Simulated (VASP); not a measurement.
# YIn (Pm-3m) in VASP: a series of runs, part 3 of 3

VASP 6.6.1.

## 5. Relaxation of cell and atoms, PBEsol+D3(BJ)

This run uses another cell than the first one, of 27.65 Å³/atom, 1.093 times its volume.

Contents of INCAR:

```
SYSTEM = YIn
PREC = Accurate
ENCUT = 600
EDIFF = 1E-6
ISMEAR = -1
SIGMA = 0.1
LREAL = .False.
LASPH = .True.
NELM = 60
ALGO = Normal
ISIF = 3
LWAVE = .False.
LCHARG = .False.
GGA = PS
IVDW = 12
IBRION = 2
NSW = 80
EDIFFG = -0.01
```

Contents of KPOINTS:

```
regular mesh
0
Gamma
  7 7 7
  0 0 0
```

Contents of POSCAR:

```
YIn
1.0
    3.8100000000      0.0000000000      0.0000000000
    0.0000000000      3.8100000000      0.0000000000
    0.0000000000      0.0000000000      3.8100000000
Y In
1 1
Direct
    0.5000000000      0.5000000000      0.5000000000
    0.0000000000      0.0000000000      0.0000000000
```

Potentials or basis: VASP PAW PBE potentials, release 64 (Y_sv, In_d).

Started as:

```
$ cat potpaw_PBE.64/Y_sv/POTCAR potpaw_PBE.64/In_d/POTCAR > POTCAR
$ mpirun -np 1 vasp_std > vasp.out
```

OUTCAR:

```text
SYSTEM = YIn
   PREC = Accurate
   ENCUT = 600
   EDIFF = 1E-6
   ISMEAR = -1
   LREAL = .False.
   LASPH = .True.
   NELM = 60
   ISIF = 3
   GGA = PS
   IVDW = 12
   IBRION = 2
   NSW = 80
   EDIFFG = -0.01
 IVDW          = 12

 ion  position               nearest neighbor table
   1  0.500  0.500  0.500-   2 3.30   2 3.30   2 3.30   2 3.30   2 3.30   2 3.30   2 3.30   2 3.30

   2  0.000  0.000  0.000-   1 3.30   1 3.30   1 3.30   1 3.30   1 3.30   1 3.30   1 3.30   1 3.30

  LATTYP: Found a simple cubic cell.
 ALAT       =     3.8100000000

  Lattice vectors:

 A1 = (   3.8100000000,   0.0000000000,   0.0000000000)
 A2 = (   0.0000000000,   3.8100000000,   0.0000000000)
 A3 = (   0.0000000000,   0.0000000000,   3.8100000000)

Analysis of symmetry for initial positions (statically):
=====================================================================
 Subroutine PRICEL returns:
 Original cell was already a primitive cell.

 Routine SETGRP: Setting up the symmetry group for a
 simple cubic supercell.

 Subroutine GETGRP returns: Found 48 space group operations
 (whereof 48 operations were pure point group operations)
 out of a pool of 48 trial point group operations.

The static configuration has the point symmetry O_h .

Analysis of symmetry for dynamics (positions and initial velocities):
=====================================================================
 Subroutine PRICEL returns:
[... 131 lines left out ...]
   AEXX    =    0.0000 exact exchange contribution
   IVDW    =    12    specifies the selected vdW correction
   LEPSILON=     F    determine dielectric tensor
   LRPA    =     F    only Hartree local field effects (RPA)
 conjugate gradient relaxation of ions
 non-spin polarized calculation
  energy-cutoff  :      600.00
  volume of cell :       55.31
 maximum number of plane-waves:      1861
   NGX = 15   NGY = 15   NGZ = 15

--------------------------------------- Ionic step        1  -------------------------------------------

 number of electron      23.9999999 magnetization

 Free energy of the ion-electron system (eV)
  ---------------------------------------------------
  ext. energy  EPLUGINS =         0.00000000
  ---------------------------------------------------
  free energy    TOTEN  =       -10.86853850 eV

  energy without entropy =      -10.82822707  energy(sigma->0) =      -10.84838278

------------------------ aborting loop because EDIFF is reached ----------------------------------------

 Edisp (eV)   -0.78636

 E8    (eV) :    -0.5803
[... 71 lines left out ...]
--------------------------------------- Ionic step        3  -------------------------------------------

 number of electron      23.9999991 magnetization

 Free energy of the ion-electron system (eV)
  ---------------------------------------------------
  ext. energy  EPLUGINS =         0.00000000
  ---------------------------------------------------
  free energy    TOTEN  =       -10.91580436 eV

  energy without entropy =      -10.88403511  energy(sigma->0) =      -10.89991973

 E-fermi :   6.5960     XC(G=0): -10.7784

 val. band max:        6.5887098395   @ k =   0.2857   0.2857   0.2857
 cond. band min:       6.6895799792   @ k =   0.4286   0.4286   0.0000
 fundamental gap:      0.1008701397
 Fermi energy:         6.5960153935

 k-point     1 :       0.0000    0.0000    0.0000
  band No.  band energies     occupation
      1     -36.0388      2.00000
      2     -15.9850      2.00000
      3     -15.9850      2.00000
      4     -15.9850      2.00000
      5      -7.8982      2.00000
      6      -7.8982      2.00000
[... 402 lines left out ...]
  FREE ENERGIE OF THE ION-ELECTRON SYSTEM (eV)
  ---------------------------------------------------
  free  energy   TOTEN  =       -11.8114574511 eV

  energy  without entropy=      -11.7796882010  energy(sigma->0) =      -11.79557283

 reached required accuracy - stopping structural energy minimisation
```

Run time: 1.7 min. Hardware: 1 thread of AMD EPYC 7R13, shared host; peak memory 0.18 GiB.

What came out:

```yaml
Free_energy: -11.8115 eV
Relaxed_volume: 24.37 Å³/atom
Relaxed_cell: a = 3.653 Å, b = 3.653 Å, c = 3.653 Å, α = 90.00°, β = 90.00°, γ = 90.00°
Space_group_after_relaxing_to_0.05_Å: Pm-3m (No. 221)
Energy_gained_by_relaxing: 78.3 meV/atom
Ionic_steps: 3
Pressure_after_relaxing: 0.0 GPa
Band_gap_on_the_k_mesh: none (metal or under the smearing width)
Dispersion_energy_per_atom: -0.448 eV
```

Step by step:
```tsv
step	energy change (eV)	largest force (eV/Å)	pressure (GPa)	volume (Å³)
1	0.0000	0.0000	-6.86	55.31
2	-0.1286	0.0000	3.94	46.36
3	-0.1566	0.0000	-0.01	48.74
```

Final structure:
```
Y In
1.0
     3.65293    0.00000    0.00000
     0.00000    3.65293    0.00000
     0.00000    0.00000    3.65293
Y In
1 1
Direct
  0.50000 0.50000 0.50000
  0.00000 0.00000 0.00000
```

Levels at points of the mesh, in eV from the Fermi level:
| k point | band 8 | band 9 | band 10 | band 11 | band 12 | band 13 | band 14 | band 15 | band 16 |
| --- | --- | --- | --- | --- | --- | --- | --- | --- | --- |
| (0.00, 0.00, 0.00) | -14.37 | -14.37 | -8.46 | -0.43 | -0.43 | 3.21 | 3.21 | 3.21 | 3.77 |

Caveat: the PAW data sets were made with another functional, which shifts forces and pressure a little; the volume moved by -12 % from the deposited cell, more than functionals usually miss; pairwise dispersion overbinds metals, which lowers pressure and volume.

## 6. Overview

| task | level | potentials or basis | cell | cutoff (eV) | gap on the mesh (eV) | pressure (GPa) | relaxed volume (Å³/atom) |
| --- | --- | --- | --- | --- | --- | --- | --- |
| single point | BLYP+D3(BJ) | VASP PAW PBE potentials, release 64 (Y_sv, In_d) | Pm-3m, 25.31 Å³/atom | 520 | none | 0.0 | - |
| relaxation of cell and atoms | BLYP+D3(BJ) | VASP PAW PBE potentials, release 64 (Y_sv, In_d) | relaxed | 600 | none | 0.0 | 25.34 |
| relaxation of cell and atoms | LDA | VASP PAW LDA potentials, release 64 (Y_sv, In_d) | relaxed | 600 | none | 0.0 | 24.59 |
| relaxation of cell and atoms | PBEsol+D3(BJ) | VASP PAW PBE potentials, release 64 (Y_sv, In_d) | relaxed | 600 | none | 0.0 | 24.37 |

Alike in all rows: no spin polarisation; k mesh 7 × 7 × 7; smearing fermi-dirac 0.1 eV.

Caveats: the PAW data sets were made with another functional, which shifts forces and pressure a little (some runs); pairwise dispersion overbinds metals, which lowers pressure and volume (some runs); the volume moved by -11 % from the deposited cell, more than functionals usually miss (some runs); the volume moved by -12 % from the deposited cell, more than functionals usually miss (some runs).

Absolute energies hang on the potentials; compare differences alone.
